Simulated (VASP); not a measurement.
# GaAs: formation energy of C on the As site, part 5 of 7

How easily does C on the As site form in GaAs? The host is relaxed first, then a supercell is run with and without the defect. The start is a cell from a database of measured crystal structures.

VASP 6.6.1, plane waves and PAW; the level of theory is named at each step.

So far. Step 6 (Reference As): The run ended after 14 ionic steps, 0.023 eV below its first step, once forces and stress met EDIFFG = -0.02. Step 6 (Reference As): Energy at zero smearing: -10.22510 eV.

## 7. Reference Ga

This step: PBEsol; plane waves and PAW (Ga) (VASP 6.6.1).

System of this step: Ga. It takes space group Cmce (No. 64, orthorhombic). The conventional cell has a = 4.432 Å, b = 7.598 Å, c = 4.556 Å, α = 90.00°, β = 90.00°, γ = 90.00°. Nearest to Ga lie 7 Ga at 2.49 to 2.75 Å.

Ga is not exchanged here; its energy serves the host's formation enthalpy.

Contents of INCAR:

```
SYSTEM = Ga
PREC = Normal
ENCUT = 400
EDIFF = 1E-05
NELM = 120
ISMEAR = 1
SIGMA = 0.1
LREAL = Auto
ALGO = Fast
GGA = PS
NBANDS = 12
LORBIT = 11
LWAVE = .FALSE.
LCHARG = .FALSE.
KPAR = 8
IBRION = 2
NSW = 25
ISIF = 3
EDIFFG = -0.02
POTIM = 0.4
```

Contents of POSCAR:

```
Ga
1.0
    2.2160233304     -3.7989918401      0.0000000000
    2.2160233304      3.7989918401      0.0000000000
    0.0000000000      0.0000000000      4.5555035300
Ga
4
Direct
    0.6556957200      0.3443042800      0.4154013900
    0.8443042800      0.1556957200      0.9154013900
    0.3443042800      0.6556957200      0.5845986100
    0.1556957200      0.8443042800      0.0845986100
```

Contents of KPOINTS:

```
Automatic mesh
0
Gamma
7 7 6
0 0 0
```

The projector-augmented-wave data sets are Ga (PBE family, release 64).

Run with:

```console
> mpirun -np 8 vasp_std
```

Output:

```text
[banner, memory and clock lines left out]
running    8 mpi-ranks, on    1 nodes
 distrk:  each k-point on    1 cores,    8 groups
 distr:  one band on    1 cores,    1 groups

 POSCAR found type information on POSCAR Ga
 POSCAR found :  1 types and       4 ions
 [... a notice as in an earlier step ...]

 [... a notice as in an earlier step ...]

 [... a notice as in an earlier step ...]

 LDA part: xc-table for (Slater+PW92), standard interpolation
 POSCAR, INCAR and KPOINTS ok, starting setup
 FFT: planning ... GRIDC
 FFT: planning ... GRID_SOFT
 FFT: planning ... GRID
 WAVECAR not read
 entering main loop
       N       E                     dE             d eps       ncg     rms          rms(c)
DAV:   1     0.184600423368E+02    0.18460E+02   -0.37338E+03  1536   0.641E+02
DAV:   2    -0.122592862704E+02   -0.30719E+02   -0.29607E+02  1932   0.944E+01
DAV:   3    -0.135104531213E+02   -0.12512E+01   -0.12375E+01  2040   0.195E+01
DAV:   4    -0.135180938350E+02   -0.76407E-02   -0.76339E-02  1772   0.142E+00
DAV:   5    -0.135181199669E+02   -0.26132E-04   -0.26131E-04  1968   0.781E-02    0.521E+00
RMM:   6    -0.134183390257E+02    0.99781E-01   -0.10215E-02  1536   0.935E-01    0.303E+00
RMM:   7    -0.133543622154E+02    0.63977E-01   -0.29046E-02  1536   0.150E+00    0.237E-01
RMM:   8    -0.133544307901E+02   -0.68575E-04   -0.12120E-03  1536   0.279E-01    0.333E-02
RMM:   9    -0.133544367277E+02   -0.59376E-05   -0.83867E-05  1514   0.593E-02
   1 F= -.13354437E+02 E0= -.13354366E+02  d E =-.133544E+02
 curvature:   0.00 expect dE= 0.000E+00 dE for cont linesearch  0.000E+00
 trial: gam= 0.00000 g(F)=  0.114E-03 g(S)=  0.934E-03 ort = 0.000E+00 (trialstep = 0.100E+01)
 search vector abs. value=  0.105E-02
 bond charge predicted
       N       E                     dE             d eps       ncg     rms          rms(c)
DAV:   1    -0.133551426051E+02   -0.71182E-03   -0.59680E-03  1924   0.406E-01    0.735E-02
RMM:   2    -0.133550169256E+02    0.12568E-03   -0.12987E-04  1535   0.756E-02    0.399E-02
RMM:   3    -0.133549488149E+02    0.68111E-04   -0.81646E-05  1536   0.495E-02    0.709E-03
RMM:   4    -0.133549485080E+02    0.30697E-06   -0.52353E-06   963   0.142E-02
   2 F= -.13354949E+02 E0= -.13354849E+02  d E =-.511780E-03
 trial-energy change:   -0.000512  1 .order   -0.000555   -0.001048   -0.000062
 step:   1.0881(harm=  1.0628)  dis= 0.00110  next Energy=   -13.354951 (dE=-0.514E-03)
 bond charge predicted
       N       E                     dE             d eps       ncg     rms          rms(c)
DAV:   1    -0.133549513552E+02   -0.25403E-05   -0.43942E-05  1932   0.359E-02    0.623E-03
RMM:   2    -0.133549499292E+02    0.14261E-05   -0.10608E-06   702   0.678E-03
   3 F= -.13354950E+02 E0= -.13354849E+02  d E =-.513201E-03
 curvature:  -0.45 expect dE=-0.634E-04 dE for cont linesearch -0.163E-07
 trial: gam= 0.13001 g(F)=  0.496E-04 g(S)=  0.929E-04 ort = 0.619E-05 (trialstep = 0.102E+01)
 search vector abs. value=  0.162E-03
 reached required accuracy - stopping structural energy minimisation
```

Wall time 12 s (8 MPI ranks of AMD EPYC 7R43, shared host); peak memory 1.1 GiB; 89 s of CPU time.

From OUTCAR (step 7):

```text
   k-points           NKPTS =     64   k-points in BZ     NKDIM =     64   number of bands    NBANDS=     12

   ENCUT  =  400.0 eV  29.40 Ry    5.42 a.u.   7.17  7.17  7.43*2*pi/ulx,y,z

   NELECT =      12.0000    total number of electrons

 E-fermi :   2.3375

 k-point     1 :       0.0000    0.0000    0.0000
  band No.  band energies     occupation
    ...
      2      -2.0815      2.00000
      3      -1.6746      2.00000
      4       0.6020      2.00000
      5       0.8260      2.00000
      6       1.5262      2.00000
      7       3.2636     -0.00000
      8       3.2825     -0.00000
      9       3.4095     -0.00000
     10       7.5285      0.00000
     11       7.6831      0.00000
    ...

  Total       -0.0690292      0.0435613     -0.0544724      0.0000000      0.0000000      0.0000000
  in kB       -1.4341613      0.9050351     -1.1317257      0.0000000      0.0000000      0.0000000
  external PRESSURE =      -0.5536173 kB  Pullay stress =       0.0000000 kB

 POSITION                                       TOTAL-FORCE (eV/Angst)
 -----------------------------------------------------------------------------------
      2.21992     -1.18485      1.89475         0.000000      0.017916     -0.000397
      2.21992     -2.62372      4.17502         0.000000     -0.017916     -0.000397
      2.21992      1.18485      2.66578         0.000000     -0.017916      0.000397
      2.21992      2.62372      0.38552         0.000000      0.017916      0.000397
 -----------------------------------------------------------------------------------
    total drift:                               -0.000000     -0.000000     -0.000000

  FREE ENERGIE OF THE ION-ELECTRON SYSTEM (eV)
  ---------------------------------------------------
  free  energy   TOTEN  =       -13.3549499292 eV

  energy  without entropy=      -13.3546463132  energy(sigma->0) =      -13.35484872

[... 1 part as in an earlier step ...]

[... 15 further parts left out ...]
```

CONTCAR:

```
Ga
   1.00000000000000
     2.2199207916240540   -3.8085704753792053    0.0000000000000000
     2.2199207916240540    3.8085704753792053   -0.0000000000000000
     0.0000000000000000   -0.0000000000000000    4.5605378542112609
  Ga
     4
Direct
     0.6555507026594208    0.3444492973405792    0.4154671102785623
     0.8444492973405792    0.1555507026594208    0.9154671102785622
     0.3444492973405792    0.6555507026594208    0.5845328897214378
     0.1555507026594208    0.8444492973405792    0.0845328897214377
```

The k-mesh is coarse for a metal. The run keeps the 8 symmetry operations of its start, so it cannot find a distortion of lower symmetry.

Step by step:

```
step  energy less that of the first step (eV)  largest force (eV/Å)  pressure (GPa)  volume (Å³)
   1                                   0.0000                0.0272            0.36        76.70
   2                                  -0.0005                0.0202           -0.04        77.08
   3                                  -0.0005                0.0179           -0.06        77.12
```

```
conventional cell, symmetrised  before  after  change
                         a (Å)   4.432  4.440  +0.2 %
                         b (Å)   7.598  7.617  +0.3 %
                         c (Å)   4.556  4.561  +0.1 %
              volume (Å³/atom)   19.18  19.28  +0.5 %
```

The relaxed structure:

```cif
data_structure
_symmetry_space_group_name_H-M 'P 1'
_symmetry_Int_Tables_number 1
_cell_length_a 4.4083
_cell_length_b 4.4083
_cell_length_c 4.5605
_cell_angle_alpha 90.000
_cell_angle_beta 90.000
_cell_angle_gamma 119.526
_cell_volume 77.12
loop_
_atom_site_label
_atom_site_type_symbol
_atom_site_fract_x
_atom_site_fract_y
_atom_site_fract_z
_atom_site_occupancy
Ga1 Ga 0.65555 0.34445 0.41547 1
Ga2 Ga 0.84445 0.15555 0.91547 1
Ga3 Ga 0.34445 0.65555 0.58453 1
Ga4 Ga 0.15555 0.84445 0.08453 1
```

Numbers from this step:

- electronic cycles: 15
- electrons: 12
- free energy (TOTEN): -13.35 eV
- energy at zero smearing: -13.35 eV
- Fermi energy: 2.337 eV
- labelled metallic, from the levels on this mesh: yes

The run ended after 3 ionic steps, 0.001 eV below its first step, once forces and stress met EDIFFG = -0.02.

Energy at zero smearing: -13.35485 eV.

(Continued in part 6 of 7.)

[Lines on the potential files, build, host, timing and source positions are cut from VASP's logs without a mark.]

[Logs are printed without paths, hosts, clocks, repeated set-up lines and the standing remarks that a program may print on its own settings, such as how far it seeks lower states.]

[Hosts, paths, dates, database ids (printed as entryN), source tags and the programs' standing remarks are cut or masked in the printed files.]

[In band tables of VASP the shares of atoms and orbitals are scaled to a sum of 1 inside the atoms' spheres.]

[Runs that stopped without an error message from VASP are left out.]
